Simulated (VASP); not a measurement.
# SrGaGe (Amm2) in VASP: a series of runs, part 2 of 2

VASP 6.6.1. Earlier steps stand in the parts before.

## Step 4: Single point, PBEsol (shortest bond scaled by 0.76)

The input, INCAR:

```
PREC     = Accurate       # precision mode
ENCUT    = 520            # plane-wave cutoff, eV
EDIFF    = 1E-6           # SCF threshold, eV
ISMEAR   = -1             # smearing method
SIGMA    = 0.05           # smearing width, eV
LREAL    = F              # projectors in reciprocal space
LASPH    = T              # aspherical terms in the spheres
NELM     = 60             # most SCF steps
ALGO     = Normal         # electronic algorithm
ISIF     = 2              # what is computed and relaxed
LWAVE    = F              # write WAVECAR
LCHARG   = T              # write CHGCAR
GGA      = PS             # functional
LELF     = T              # ELF
LVHAR    = T            
NBANDS   = 26             # bands
```

The input, KPOINTS:

```
regular mesh
0
Gamma
  8 8 7
```

The input, POSCAR:

```
SrGaGe
1.0
    4.2694062071      0.0000000000      0.0000000000
   -2.1347031036      3.6974142344      0.0000000000
    0.0000000000      0.0000000000      4.7116895000
Sr Ga Ge
1 1 1
Direct
    0.0000000000      0.0000000000      0.0000000000
    0.2533333333      0.6266666667      0.5000000000
    0.7466666667      0.3733333333      0.5000000000
```

Potentials or basis: VASP PAW PBE potentials, release 64 (Sr_sv, Ga_d, Ge_d).

The run is started by

```console
$ cat potpaw_PBE.64/Sr_sv/POTCAR potpaw_PBE.64/Ga_d/POTCAR potpaw_PBE.64/Ge_d/POTCAR > POTCAR
$ mpirun -np 1 vasp_std > vasp.out
```

OUTCAR:

```text
PREC = Accurate
   ENCUT = 520
   EDIFF = 1E-6
   ISMEAR = -1
   LREAL = F
   LASPH = T
   NELM = 60
   ISIF = 2
   GGA = PS

 ion  position               nearest neighbor table
   1  0.000  0.000  0.000-   2 3.31   3 3.31   2 3.31   3 3.31   2 3.31   2 3.31   3 3.31   3 3.31
                             3 3.63   3 3.63   2 3.63   2 3.63
   2  0.253  0.627  0.500-   3 1.87   3 2.81   3 2.81   1 3.31   1 3.31   1 3.31   1 3.31   1 3.63
                             1 3.63
   3  0.747  0.373  0.500-   2 1.87   2 2.81   2 2.81   1 3.31   1 3.31   1 3.31   1 3.31   1 3.63
                             1 3.63

  LATTYP: Found a hexagonal cell.
[... 885 lines left out ...]
     26       9.5712      0.00000

 [... further k-points ...]
[... 5 lines left out ...]
  --------------------------------------------------------------------------------------
  -------------------------------------------------------------------------------------
  Total       15.5511791      4.6250091     -0.7629742      9.4623408      0.0000000      0.0000000
  in kB      334.9898574     99.6278879    -16.4353207    203.8294446      0.0000000      0.0000000
  external PRESSURE =     139.3941415 kB  Pullay stress =       0.0000000 kB

 VOLUME and BASIS-vectors are now :
 -----------------------------------------------------------------------------
  energy-cutoff  :      520.00
  volume of cell :       74.38
      direct lattice vectors                 reciprocal lattice vectors
     4.269406207  0.000000000  0.000000000     0.234224609  0.135229641  0.000000000
    -2.134703104  3.697414234  0.000000000     0.000000000  0.270459282  0.000000000
     0.000000000  0.000000000  4.711689500     0.000000000  0.000000000  0.212238094

 POSITION                                       TOTAL-FORCE (eV/Angst)
 -----------------------------------------------------------------------------------
      0.00000      0.00000      0.00000        -0.015767     -0.009103      0.000000
     -0.25616      2.31705      2.35584        11.457787      6.615157      0.000000
      2.39087      1.38037      2.35584       -11.442020     -6.606053      0.000000
 -----------------------------------------------------------------------------------
    total drift:                                0.001146      0.000653     -0.000001

  FREE ENERGIE OF THE ION-ELECTRON SYSTEM (eV)
  ---------------------------------------------------
  free  energy   TOTEN  =        -9.0968541720 eV

  energy  without entropy=       -9.0824718218  energy(sigma->0) =       -9.08966300
```

OSZICAR:

```text
N       E                     dE             d eps       ncg     rms          rms(c)
DAV:   1     0.302550767847E+03    0.30255E+03   -0.18415E+04  4858   0.276E+03
DAV:   2     0.344051040242E+02   -0.26815E+03   -0.25881E+03  4488   0.601E+02
DAV:   3    -0.758486762123E+01   -0.41990E+02   -0.41601E+02  5254   0.161E+02
DAV:   4    -0.948760478782E+01   -0.19027E+01   -0.18982E+01  6032   0.353E+01
DAV:   5    -0.955812209694E+01   -0.70517E-01   -0.70461E-01  6678   0.561E+00    0.169E+01
DAV:   6    -0.916926510816E+01    0.38886E+00   -0.58115E-01  6560   0.776E+00    0.104E+01
DAV:   7    -0.910462546475E+01    0.64640E-01   -0.48536E-01  5764   0.538E+00    0.113E+00
DAV:   8    -0.909659622821E+01    0.80292E-02   -0.86396E-02  5856   0.218E+00    0.473E-01
DAV:   9    -0.909685442770E+01   -0.25820E-03   -0.61556E-03  5370   0.763E-01    0.158E-01
DAV:  10    -0.909685323719E+01    0.11905E-05   -0.63949E-04  6398   0.274E-01    0.848E-02
DAV:  11    -0.909685403732E+01   -0.80014E-06   -0.12357E-04  5702   0.136E-01    0.100E-02
DAV:  12    -0.909685393827E+01    0.99049E-07   -0.11629E-05  5126   0.290E-02    0.415E-03
DAV:  13    -0.909685417197E+01   -0.23370E-06   -0.13170E-06  3616   0.102E-02
   1 F= -.90968542E+01 E0= -.90896630E+01  d E =-.143824E-01
```

stdout:

```text
POSCAR found type information on POSCAR SrGaGe
 POSCAR found :  3 types and       3 ions
 scaLAPACK will be used
 -----------------------------------------------------------------------------
|                                                                             |
|                                                                             |
|     You enforced a specific xc type in the INCAR file but a different       |
|     I HOPE YOU KNOW WHAT YOU ARE DOING!                                     |
|                                                                             |
 -----------------------------------------------------------------------------

 LDA part: xc-table for (Slater+PW92), standard interpolation
 POSCAR, INCAR and KPOINTS ok, starting setup
 FFT: planning ... GRIDC
 FFT: planning ... GRID_SOFT
 FFT: planning ... GRID
 WAVECAR not read
 entering main loop
```

Run time: 70 s. Hardware: 1 thread of AMD EPYC 9R45 (Zen 5), shared host; peak memory 0.28 GiB.

Results:

* Free energy: -9.0969 eV
* Pressure: 13.9 GPa
* Largest force: 13.230 eV/Å
* Band gap on the k mesh: zero (an odd number of electrons rules out a gap without spin polarisation)

Forces in eV/Å, atoms in the order of the input:
```
Sr   -0.016  -0.009   0.000
Ga   11.458   6.615   0.000
Ge  -11.442  -6.606   0.000
```

Stress tensor (GPa, compression positive):
```
33.50 20.38  0.00
20.38  9.96  0.00
 0.00  0.00 -1.64
```

Caveat: the cell differs from its parent crystal (shortest bond scaled by 0.76); the cell stands under pressure; the PAW data sets were made with another functional, which shifts forces and pressure a little.

## Step 5: Single point, PBEsol (shortest bond scaled by 0.64)

The input, INCAR:

```
SYSTEM = SrGaGe
  PREC = Accurate
  ENCUT = 520
  EDIFF = 1E-7
  ISMEAR = -1
  SIGMA = 0.05
  LREAL = .False.
  LASPH = .True.
  NELM = 100
  ALGO = Normal
  ISIF = 2
  LWAVE = .False.
  LCHARG = .False.
  GGA = PS
  NBANDS = 26
```

The input, KPOINTS:

```
regular mesh
0
Gamma
  8 8 7
  0 0 0
```

The input, POSCAR:

```
SrGaGe
1.0
    4.2694062071      0.0000000000      0.0000000000
   -2.1347031036      3.6974142344      0.0000000000
    0.0000000000      0.0000000000      4.7116895000
Sr Ga Ge
1 1 1
Direct
    0.0000000000      0.0000000000      0.0000000000
    0.2133333333      0.6066666667      0.5000000000
    0.7866666667      0.3933333333      0.5000000000
```

Potentials or basis: VASP PAW PBE potentials, release 64 (Sr_sv, Ga_d, Ge_d).

The run is started by

```console
$ cat potpaw_PBE.64/Sr_sv/POTCAR potpaw_PBE.64/Ga_d/POTCAR potpaw_PBE.64/Ge_d/POTCAR > POTCAR
$ mpirun -np 1 vasp_std > vasp.out
```

OUTCAR:

```text
SYSTEM = SrGaGe
   PREC = Accurate
   ENCUT = 520
   EDIFF = 1E-7
   ISMEAR = -1
   LREAL = .False.
   LASPH = .True.
   NELM = 100
   ISIF = 2
   GGA = PS

 ion  position               nearest neighbor table
   1  0.000  0.000  0.000-   2 3.28   3 3.28   2 3.28   3 3.28   2 3.28   2 3.28   3 3.28   3 3.28
                             3 3.74   3 3.74   2 3.74   2 3.74
   2  0.213  0.607  0.500-   3 1.58   1 3.28   1 3.28   1 3.28   1 3.28   1 3.74   1 3.74
   3  0.787  0.393  0.500-   2 1.58   1 3.28   1 3.28   1 3.28   1 3.28   1 3.74   1 3.74

  LATTYP: Found a hexagonal cell.
 ALAT       =     4.2694062071
[... 883 lines left out ...]
     25       8.9492      0.00000
     26       9.6126      0.00000

 [... further k-points ...]
[... 5 lines left out ...]
  --------------------------------------------------------------------------------------
  -------------------------------------------------------------------------------------
  Total       42.0020250     14.2656469     -1.3386237     24.0204080      0.0000000      0.0000000
  in kB      904.7707727    307.2980503    -28.8354578    517.4265557      0.0000000      0.0000000
  external PRESSURE =     394.4111217 kB  Pullay stress =       0.0000000 kB

 VOLUME and BASIS-vectors are now :
 -----------------------------------------------------------------------------
  energy-cutoff  :      520.00
  volume of cell :       74.38
      direct lattice vectors                 reciprocal lattice vectors
     4.269406207  0.000000000  0.000000000     0.234224609  0.135229641  0.000000000
    -2.134703104  3.697414234  0.000000000     0.000000000  0.270459282  0.000000000
     0.000000000  0.000000000  4.711689500     0.000000000  0.000000000  0.212238094

 POSITION                                       TOTAL-FORCE (eV/Angst)
 -----------------------------------------------------------------------------------
      0.00000      0.00000      0.00000        -0.012445     -0.007185      0.000000
     -0.38425      2.24310      2.35584        31.859496     18.394089      0.000000
      2.51895      1.45432      2.35584       -31.847052    -18.386904      0.000000
 -----------------------------------------------------------------------------------
    total drift:                               -0.001834     -0.001083      0.000000

  FREE ENERGIE OF THE ION-ELECTRON SYSTEM (eV)
  ---------------------------------------------------
  free  energy   TOTEN  =        -2.0940927125 eV

  energy  without entropy=       -2.0814351717  energy(sigma->0) =       -2.08776394
```

Run time: 90 s. Hardware: 1 thread of AMD EPYC 9R45 (Zen 5), shared host; peak memory 0.28 GiB.

What came out:

| Quantity | Value |
| --- | --- |
| Free energy | -2.0941 eV |
| Pressure | 39.4 GPa |
| Largest force | 36.788 eV/Å |
| Band gap on the k mesh | zero (an odd number of electrons rules out a gap without spin polarisation) |

Forces on the atoms (eV/Å):
```
Sr   -0.012  -0.007   0.000
Ga   31.859  18.394   0.000
Ge  -31.847 -18.387   0.000
```

Levels at points of the mesh, in eV from the Fermi level:
| k point | band 15 | band 16 | band 17 | band 18 | band 19 | band 20 | band 21 | band 22 |
| --- | --- | --- | --- | --- | --- | --- | --- | --- |
| (0.00, 0.00, 0.00) | -11.20 | -2.33 | -1.93 | -0.83 | -0.09 | 0.05 | 1.12 | 3.74 |
| (0.50, 0.00, 0.00) | -10.16 | -6.32 | -2.07 | -1.05 | 0.19 | 0.28 | 2.57 | 3.11 |
| (0.00, 0.50, 0.00) | -10.09 | -5.65 | -2.55 | -1.89 | -1.13 | 2.47 | 3.09 | 3.53 |

Caveat: the cell differs from its parent crystal (shortest bond scaled by 0.64); atoms lie so close that the PAW spheres overlap strongly, which falsifies energies and pressures; the cell stands under pressure; the PAW data sets were made with another functional, which shifts forces and pressure a little.

## Step 6: The runs side by side

| cell | gap on the mesh (eV) | pressure (GPa) | largest force (eV/Å) |
| --- | --- | --- | --- |
| as given, shortest bond scaled by 0.88 | none | 1.7 | 3.69 |
| as given, shortest bond scaled by 0.82 | none | 6.0 | 7.12 |
| as given, shortest bond scaled by 0.76 | none | 13.9 | 13.23 |
| as given, shortest bond scaled by 0.64 | none | 39.4 | 36.79 |

Alike in all rows: task single point; level PBEsol; potentials or basis VASP PAW PBE potentials, release 64 (Sr_sv, Ga_d, Ge_d); no spin polarisation; k mesh 8 × 8 × 7; cutoff (eV) 520; smearing fermi-dirac 0.05 eV.

Caveats: the PAW data sets were made with another functional, which shifts forces and pressure a little; the cell stands under pressure (at least some runs); atoms lie so close that the PAW spheres overlap strongly, which falsifies energies and pressures (at least some runs).

Total energies depend on the potentials used, so only differences within one code and one set of settings carry meaning.
